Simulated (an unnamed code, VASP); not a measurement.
# TiO2 in two plane-wave programs

Wanted: the spread between two codes on one cell, functional and k mesh. The cell is taken from a series of runs on this material, whose earlier steps may have relaxed, scaled, displaced or heated it; both programs get it as it stands.

Method: plane waves, with VASP 6.6.1 beside it; PBEsol, in the unnamed code.

**1. Starting point**

Symmetry: P2_1/c, No. 14, monoclinic system. Conventional cell: a = 4.781 Å, b = 4.861 Å, c = 5.003 Å, α = 90.00°, β = 100.06°, γ = 90.00°. Ti has 7 O at 1.87 to 2.19 Å nearest. O has 4 Ti at 2.00 to 2.19 Å nearest. Nearest to O lie 3 Ti at 1.87 to 2.02 Å. Farther neighbours and most contacts between anions are not listed.

Structure file:

```xyz
12
Lattice="4.7806 0.0000 -0.0080 0.0000 4.8613 0.0000 -0.8654 0.0000 4.9273" Properties=species:S:1:pos:R:3 pbc="T T T"
Ti    0.7144    2.1631    3.5144
Ti    2.7681    4.5938    3.8686
Ti    3.2008    2.6982    1.4049
Ti    1.1471    0.2675    1.0507
O     1.2826    3.6043    4.7730
O     2.1998    1.1737    2.6100
O     2.6326    1.2570    0.1464
O     1.7153    3.6877    2.3093
O     0.0113    1.5934    1.7078
O     4.3365    4.0240    0.7478
O     3.9038    3.2679    3.2115
O    -0.4214    0.8373    4.1715
```

**2. VASP: relaxation of cell and atoms, PBEsol**

The relaxed volume is the usual yardstick between codes: in a stiff, nearly cubic crystal its relative difference is about their pressure difference at one cell divided by the bulk modulus.

Lines of VASP's logs that name or quote its potential files are left out.

The input, INCAR:

```
SYSTEM = TiO2
PREC = Accurate
ENCUT = 600
EDIFF = 1E-07
NELM = 120
ISMEAR = 0
SIGMA = 0.01
LREAL = .FALSE.
ALGO = Normal
GGA = PS
NBANDS = 60
LASPH = .TRUE.
LORBIT = 11
LWAVE = .FALSE.
LCHARG = .FALSE.
ISIF = 3
IBRION = 2
NSW = 80
EDIFFG = -0.005
GGA_COMPAT = .FALSE.
NELMIN = 4
EFERMI = MIDGAP
KPAR = 2
```

The input, POSCAR:

```
TiO2
1.0
    4.7805880000      0.0000000000     -0.0080460000
    0.0000000000      4.8613180000      0.0000000000
   -0.8654310000      0.0000000000      4.9273490000
Ti O
4 8
Direct
    0.2786332118      0.4449671879      0.7136924709
    0.7213666284      0.9449671879      0.7863072244
    0.7213665422      0.5550328121      0.2863073257
    0.2786333348      0.0550328121      0.2136925726
    0.4437813820      0.7414273249      0.9693897601
    0.5562184950      0.2414273249      0.5306101382
    0.5562184087      0.2585726751      0.0306102396
    0.4437814683      0.7585726751      0.4693896588
    0.0651344558      0.3277681073      0.3467047030
    0.9348654212      0.8277681073      0.1532951953
    0.9348655074      0.6722320984      0.6532950939
    0.0651343696      0.1722320984      0.8467048044
```

The input, KPOINTS:

```
Automatic mesh
0
Gamma
6 6 6
0 0 0
```

Potentials, in the order of the species: Ti_sv and O (PBE family, release 64).

Launch:

```console
> mpirun -np 2 vasp_std
```

Numbers of over 12 decimals in the logs are rounded to 6 here.

Log:

```text
[banner, memory and clock lines left out]
running    2 mpi-ranks, on    1 nodes
 distrk:  each k-point on    1 cores,    2 groups
 distr:  one band on    1 cores,    1 groups

 POSCAR found type information on POSCAR TiO
 POSCAR found :  2 types and      12 ions
|                                                                             |
|               ----> ADVICE to this user running VASP <----                  |
|                                                                             |
|     You enforced a specific xc type in the INCAR file but a different       |
|     [... a line on the potential file left out ...]
|     I HOPE YOU KNOW WHAT YOU ARE DOING!                                     |
|                                                                             |

 LDA part: xc-table for (Slater+PW92), standard interpolation
 POSCAR, INCAR and KPOINTS ok, starting setup
 FFT: planning ... GRIDC
 FFT: planning ... GRID_SOFT
 FFT: planning ... GRID
 WAVECAR not read
 entering main loop
       N       E                     dE             d eps       ncg     rms          rms(c)
DAV:   1     0.161035951325E+04    0.16104E+04   -0.51432E+04  9600   0.214E+03
DAV:   2     0.199683285000E+03   -0.14107E+04   -0.13384E+04  9640   0.644E+02
DAV:   3    -0.119874228041E+03   -0.31956E+03   -0.30563E+03 12204   0.256E+02
DAV:   4    -0.143943107107E+03   -0.24069E+02   -0.23981E+02 14096   0.771E+01
DAV:   5    -0.145213089814E+03   -0.12700E+01   -0.12692E+01 14792   0.148E+01    0.445E+01
DAV:   6    -0.113484991103E+03    0.31728E+02   -0.19785E+02 13668   0.984E+01    0.179E+01
DAV:   7    -0.112676685619E+03    0.80831E+00   -0.36025E+01 13776   0.348E+01    0.117E+01
DAV:   8    -0.112482781697E+03    0.19390E+00   -0.72811E+00 13016   0.192E+01    0.554E+00
DAV:   9    -0.112146804114E+03    0.33598E+00   -0.23016E+00 13436   0.985E+00    0.129E+00
DAV:  10    -0.112162329493E+03   -0.15525E-01   -0.14423E-01 12436   0.229E+00    0.370E-01
DAV:  11    -0.112162086823E+03    0.24267E-03   -0.10302E-02 12416   0.560E-01    0.114E-01
DAV:  12    -0.112162335422E+03   -0.24860E-03   -0.18342E-03 14920   0.211E-01    0.147E-01
DAV:  13    -0.112162081982E+03    0.25344E-03   -0.24601E-03 13168   0.280E-01    0.548E-02
DAV:  14    -0.112162045981E+03    0.36001E-04   -0.42812E-04 13044   0.138E-01    0.214E-02
DAV:  15    -0.112162041478E+03    0.45035E-05   -0.31440E-05 13720   0.383E-02    0.455E-03
DAV:  16    -0.112162042165E+03   -0.68688E-06   -0.74869E-06 14708   0.123E-02    0.774E-03
DAV:  17    -0.112162041497E+03    0.66773E-06   -0.21283E-06 12696   0.103E-02    0.192E-03
DAV:  18    -0.112162041513E+03   -0.16298E-07   -0.14229E-07  6824   0.201E-03
   1 F= -.11216204E+03 E0= -.11216204E+03  d E =-.112162E+03
[... from here on, the cycles between the ionic steps are left out ...]
   2 F= -.11216165E+03 E0= -.11216165E+03  d E =0.388483E-03
   7 F= -.11216288E+03 E0= -.11216288E+03  d E =-.813804E-04
   8 F= -.11216293E+03 E0= -.11216293E+03  d E =-.485582E-04
   9 F= -.11216294E+03 E0= -.11216294E+03  d E =-.627253E-04
  10 F= -.11216297E+03 E0= -.11216297E+03  d E =-.250006E-04
  11 F= -.11216297E+03 E0= -.11216297E+03  d E =-.265516E-04
  12 F= -.11216299E+03 E0= -.11216299E+03  d E =-.136860E-04
  13 F= -.11216301E+03 E0= -.11216301E+03  d E =-.344701E-04
  14 F= -.11216301E+03 E0= -.11216301E+03  d E =-.349734E-04
  15 F= -.11216302E+03 E0= -.11216302E+03  d E =-.101548E-04
  16 F= -.11216302E+03 E0= -.11216302E+03  d E =-.162384E-04
 curvature:  -0.83 expect dE=-0.160E-04 dE for cont linesearch -0.575E-08
 trial: gam= 0.64873 g(F)=  0.181E-04 g(S)=  0.114E-05 ort = 0.527E-06 (trialstep = 0.582E+00)
 search vector abs. value=  0.368E-04
 bond charge predicted
       N       E                     dE             d eps       ncg     rms          rms(c)
DAV:   1    -0.112163023768E+03   -0.10496E-05   -0.31728E-03  9968   0.337E-01    0.121E-02
DAV:   2    -0.112163031966E+03   -0.81976E-05   -0.10509E-04  9804   0.572E-02    0.650E-03
DAV:   3    -0.112163031802E+03    0.16409E-06   -0.64260E-06 14332   0.129E-02    0.341E-03
DAV:   4    -0.112163031721E+03    0.81061E-07   -0.11022E-06 13960   0.676E-03    0.182E-03
DAV:   5    -0.112163031767E+03   -0.45944E-07   -0.24058E-07  7312   0.301E-03
  17 F= -.11216303E+03 E0= -.11216303E+03  d E =-.903642E-05
 trial-energy change:   -0.000009  1 .order   -0.000009   -0.000011   -0.000007
 step:   1.5764(harm=  1.5764)  dis= 0.00065  next Energy=  -112.163038 (dE=-0.154E-04)
 reached required accuracy - stopping structural energy minimisation
```

Hardware: 2 MPI ranks of Intel Xeon Platinum 8259CL at 2.50GHz (Skylake/Cascade Lake), shared host.

Parts of OUTCAR (step 2):

```text
ion  position               nearest neighbor table
   1  0.279  0.445  0.714-  12 1.87  11 1.96   5 2.00   6 2.00   9 2.02   7 2.09   8 2.19
   2  0.721  0.945  0.786-  11 1.87  12 1.96   6 2.00   5 2.00  10 2.02   8 2.09   7 2.19
   3  0.721  0.555  0.286-  10 1.87   9 1.96   7 2.00   8 2.00  11 2.02   5 2.09   6 2.19
   4  0.279  0.055  0.214-   9 1.87  10 1.96   8 2.00   7 2.00  12 2.02   6 2.09   5 2.19
   5  0.444  0.741  0.969-   1 2.00   2 2.00   3 2.09   4 2.19
   6  0.556  0.241  0.531-   2 2.00   1 2.00   4 2.09   3 2.19
   7  0.556  0.259  0.031-   3 2.00   4 2.00   1 2.09   2 2.19
   8  0.444  0.759  0.469-   4 2.00   3 2.00   2 2.09   1 2.19
   9  0.065  0.328  0.347-   4 1.87   3 1.96   1 2.02
  10  0.935  0.828  0.153-   3 1.87   4 1.96   2 2.02
  11  0.935  0.672  0.653-   2 1.87   1 1.96   3 2.02
  12  0.065  0.172  0.847-   1 1.87   2 1.96   4 2.02

  LATTYP: Found a simple monoclinic cell.
 ALAT       =     4.7805947709
 B/A-ratio  =     1.0168856038
 C/A-ratio  =     1.0464750453
 COS(beta)  =    -0.1746476898

 Subroutine GETGRP returns: Found  4 space group operations
 (whereof  2 operations were pure point group operations)

The static configuration has the point symmetry S_2 .
 The point group associated with its full space group is C_2h.

 Found     80 irreducible k-points:

   k-points           NKPTS =     80   k-points in BZ     NKDIM =     80   number of bands    NBANDS=     60

   dimension x,y,z NGX =    40 NGY =   40 NGZ =   40
   dimension x,y,z NGXF=    80 NGYF=   80 NGZF=   80

   ENCUT  =  600.0 eV  44.10 Ry    6.64 a.u.   9.55  9.71  9.99*2*pi/ulx,y,z

   NELECT =      96.0000    total number of electrons

 k-points in reciprocal lattice and weights: Automatic mesh
   0.00000000  0.00000000  0.00000000       0.005
   0.16666667  0.00000000  0.00000000       0.009
   0.33333333  0.00000000  0.00000000       0.009
   0.50000000  0.00000000  0.00000000       0.005
   0.00000000  0.16666667  0.00000000       0.009
   0.16666667  0.16666667  0.00000000       0.019
   0.33333333  0.16666667  0.00000000       0.019
   0.50000000  0.16666667  0.00000000       0.009
   0.00000000  0.33333333  0.00000000       0.009
[...]
0.33333333  0.50000000  0.50000000       0.009
   0.50000000  0.50000000  0.50000000       0.005

 average (electrostatic) potential at core
       1 -74.7286       2 -74.7285       3 -74.7286       4 -74.7286       5 -68.3494
       6 -68.3494       7 -68.3494       8 -68.3494       9 -68.1429      10 -68.1428
      11 -68.1429      12 -68.1429

 E-fermi :   6.8417

 k-point     1 :       0.0000    0.0000    0.0000
  band No.  band energies     occupation
    ...
     44       4.6074      2.00000
     45       5.0671      2.00000
     46       5.0899      2.00000
     47       5.7320      2.00000
     48       5.7348      2.00000
     49       8.1661      0.00000
     50       8.2130      0.00000
     51       8.6616      0.00000
     52       8.7529      0.00000
     53       8.9198      0.00000
    ...

 k-point     2 :       0.1667    0.0000    0.0000
  band No.  band energies     occupation
    ...
     44       4.6039      2.00000
     45       5.0444      2.00000
     46       5.1046      2.00000
     47       5.3091      2.00000
     48       5.7221      2.00000
     49       8.3061      0.00000
     50       8.3508      0.00000
     51       8.3790      0.00000
     52       8.7996      0.00000
     53       8.9668      0.00000
    ...

 k-point     3 :       0.3333    0.0000    0.0000
  band No.  band energies     occupation
    ...
     44       4.6335      2.00000
     45       4.9236      2.00000
     46       4.9791      2.00000
     47       5.1971      2.00000
     48       5.6789      2.00000
     49       8.0680      0.00000
     50       8.5237      0.00000
     51       8.6031      0.00000
     52       8.6670      0.00000
     53       9.1278      0.00000
    ...

  Total        0.0192551     -0.0031740     -0.0053172      0.0000000      0.0000000      0.0060980
  in kB        0.2691754     -0.0443708     -0.0743311      0.0000000      0.0000000      0.0852465
  external PRESSURE =       0.0501578 kB  Pullay stress =       0.0000000 kB

  energy-cutoff  :      600.00
  volume of cell :      114.61
      direct lattice vectors                 reciprocal lattice vectors
     4.781762249  0.000000000 -0.006893401     0.209180813  0.000000000  0.036689650
     0.000000000  4.864344539  0.000000000     0.000000000  0.205577543  0.000000000
    -0.864452850  0.000000000  4.928554803     0.000292574  0.000000000  0.202950552

 POSITION                                       TOTAL-FORCE (eV/Angst)
 -----------------------------------------------------------------------------------
      0.71655      2.16781      3.51325        -0.003813      0.002351     -0.000250
      2.76854      4.59999      3.87269         0.003813      0.002351      0.000250
      3.20076      2.69653      1.40841         0.003813     -0.002351      0.000250
      1.14877      0.26436      1.04897        -0.003813     -0.002351     -0.000250
      1.28084      3.60665      4.78043        -0.001232     -0.000892     -0.001733
      2.20424      1.17448      2.60551         0.001232     -0.000892      0.001733
      2.63647      1.25770      0.14124         0.001232      0.000892      0.001733
      1.71307      3.68987      2.31615        -0.001232      0.000892     -0.001733
      0.01362      1.59742      1.70540         0.000744      0.003971     -0.002808
      4.33591      4.02959      0.75198        -0.000744      0.003971      0.002808
      3.90369      3.26692      3.21626        -0.000744     -0.003971      0.002808
     -0.41860      0.83475      4.16968         0.000744     -0.003971     -0.002808
 -----------------------------------------------------------------------------------
    total drift:                                0.003858     -0.005297      0.005687

  FREE ENERGIE OF THE ION-ELECTRON SYSTEM (eV)
  ---------------------------------------------------
  free  energy   TOTEN  =      -112.1630317667 eV

  energy  without entropy=     -112.1630317667  energy(sigma->0) =     -112.16303177

 reached required accuracy - stopping structural energy minimisation

 total charge
# of ion       s       p       d       tot
------------------------------------------
    1        2.216   6.277   1.779  10.272
    2        2.216   6.277   1.779  10.272
    3        2.216   6.277   1.779  10.272
    4        2.216   6.277   1.779  10.272
    5        1.561   3.487   0.000   5.048
    6        1.561   3.487   0.000   5.048
    7        1.561   3.487   0.000   5.048
    8        1.561   3.487   0.000   5.048
    9        1.567   3.489   0.000   5.056
   10        1.567   3.489   0.000   5.056
   11        1.567   3.489   0.000   5.056
   12        1.567   3.489   0.000   5.056
--------------------------------------------------
tot         21.378  53.009   7.118  81.505

[... 3 further parts left out ...]
```

This run has no spin polarisation, so a moment on Ti, if there is one, isn't seen. The run keeps the 4 symmetry operations of its start, so it cannot find a distortion of lower symmetry.

[end of part 1 of 2]

[Lines on the potential files, build, host, timing and source positions are cut from VASP's logs without a mark.]

[Logs are printed without paths, hosts, clocks, repeated set-up lines and the standing remarks that a program may print on its own settings, such as how far it seeks lower states.]

[Hosts, paths, dates, database ids (printed as entryN), source tags and the programs' standing remarks are cut or masked in the printed files.]

[VASP runs that did not converge can be left out without a line of their own.]
